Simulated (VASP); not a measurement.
Set up this calculation in VASP 6.6.1, as the native input.

```yaml
Task: single point
Functional: r2SCAN
Dispersion: D3(BJ)
Potentials_or_basis: VASP PAW PBE potentials, release 64 (Li_sv, B, H)
Cutoff: 520 eV
k_mesh: 2 × 2 × 2
Occupations: fermi-dirac, width 0.05 eV
Spin: no spin polarisation
Dipole_correction: no
Further_INCAR_settings: LREAL = Auto; ALGO = Normal; EDIFF = 1e-07; NBANDS = 38
```

The system is LiBH4.

```
CELL_PARAMETERS angstrom
0.00000 0.00000 5.39774
6.57839 -2.70657 2.69887
6.57839 2.70657 2.69887
ATOMIC_POSITIONS crystal
Li 0.01575 0.95785 0.03137
Li 0.70442 0.24920 0.22312
Li 0.51536 0.50669 0.49745
Li 0.21429 0.75908 0.73066
B 0.10203 0.89715 0.38912
B 0.90790 0.63451 0.12944
B 0.61925 0.39481 0.84061
B 0.41190 0.08133 0.65467
H 0.30886 0.93327 0.33680
H 0.16673 0.60117 0.12463
H 0.58881 0.24247 0.84855
H 0.22435 0.21092 0.65972
H 0.47318 0.31586 0.04223
H 0.35601 0.04665 0.54725
H 0.99108 0.11508 0.20590
H 0.84105 0.48247 0.36783
H 0.83282 0.32424 0.90605
H 0.60624 0.21557 0.50723
H 0.06912 0.75200 0.37595
H 0.81164 0.86591 0.98065
H 0.99066 0.81891 0.59571
H 0.82636 0.60100 0.01839
H 0.58933 0.64058 0.65680
H 0.44783 0.87599 0.87208
```

These files were run (other wordings do the same):

POSCAR

```
LiBH4
1.0
    0.0000000000      0.0000000000      5.3977380000
    6.5783880000     -2.7065700000      2.6988690000
    6.5783880000      2.7065700000      2.6988690000
Li B H
4 4 16
Direct
    0.0157450481     -0.0421512549      0.0313735385
    0.7044195041      0.2492020170      0.2231173415
    0.5153579007      0.5066866794      0.4974498963
    0.2142901093      0.7590771043      0.7306647595
    0.1020277107      0.8971478169      0.3891247471
    0.9078955698      0.6345117269      0.1294444277
    0.6192504740      0.3948100709      0.8406141698
    0.4119002770      0.0813276890      0.6546732888
    0.3088613942      0.9332712454      0.3367967408
    0.1667288080      0.6011725118      0.1246283987
    0.5888134271      0.2424732022      0.8485539613
    0.2243458027      0.2109210043      0.6597178209
    0.4731768284      0.3158560539      0.0422255917
    0.3560090545      0.0466512998      0.5472479959
   -0.0089241570      0.1150796196      0.2058956710
    0.8410473146      0.4824732238      0.3678262721
    0.8328152836      0.3242398554      0.9060463485
    0.6062429490      0.2155727966      0.5072334593
    0.0691229798      0.7519995080      0.3759515949
    0.8116447147      0.8659066345     -0.0193466566
    0.9906619820      0.8189073515      0.5957097249
    0.8263588523      0.6010009666      1.0183927207
    0.5893262378      0.6405824589      0.6568022500
    0.4478322168      0.8759945121      0.8720781160
```

INCAR.step1

```
ALGO = Normal ; EDIFF = 1E-4
ENCUT = 520 ; GGA = PE
ISMEAR = -1 ; LASPH = True
LCHARG = False ; LREAL = Auto
LWAVE = True ; NBANDS = 38
NELM = 100 ; PREC = Accurate
SIGMA = 0.05
```

INCAR.step2

```
ALGO = Normal ; EDIFF = 1E-7
ENCUT = 520 ; ISIF = 2
ISMEAR = -1 ; ISTART = 1
IVDW = 12 ; LASPH = True
LCHARG = False ; LMIXTAU = True
LREAL = Auto ; LWAVE = False
METAGGA = R2SCAN ; NBANDS = 38
NELM = 100 ; PREC = Accurate
SIGMA = 0.05 ; VDW_A1 = 0.49484001
VDW_A2 = 5.73083694 ; VDW_S6 = 1.0
VDW_S8 = 0.78981345
```

KPOINTS

```
k-points
0
Gamma
  2 2 2
```

Potentials or basis: VASP PAW PBE potentials, release 64 (Li_sv, B, H).

Run with:

```console
$ cat potpaw_PBE.64/Li_sv/POTCAR potpaw_PBE.64/B/POTCAR potpaw_PBE.64/H/POTCAR > POTCAR
$ cp INCAR.step1 INCAR
$ mpirun -np 1 vasp_std > vasp.out
$ cp INCAR.step2 INCAR
$ mpirun -np 1 vasp_std > vasp.out
```

It gave:

| Item | Value |
| --- | --- |
| Largest force | 3.499 eV/Å |
| Band gap on the k mesh | 5.62 eV, indirect (least direct gap 6.14 eV) |
| Dispersion energy per atom | -0.040 eV |

Caveat: the k mesh is coarse (spacing up to 0.63 Å⁻¹), so the values aren't converged; the PAW data sets were made with another functional, which shifts forces and pressure a little.

Wall time 6.8 min on 1 thread of Intel(R) Xeon(R) Platinum 8488C (Sapphire Rapids) (shared host), peak memory 0.46 GiB.
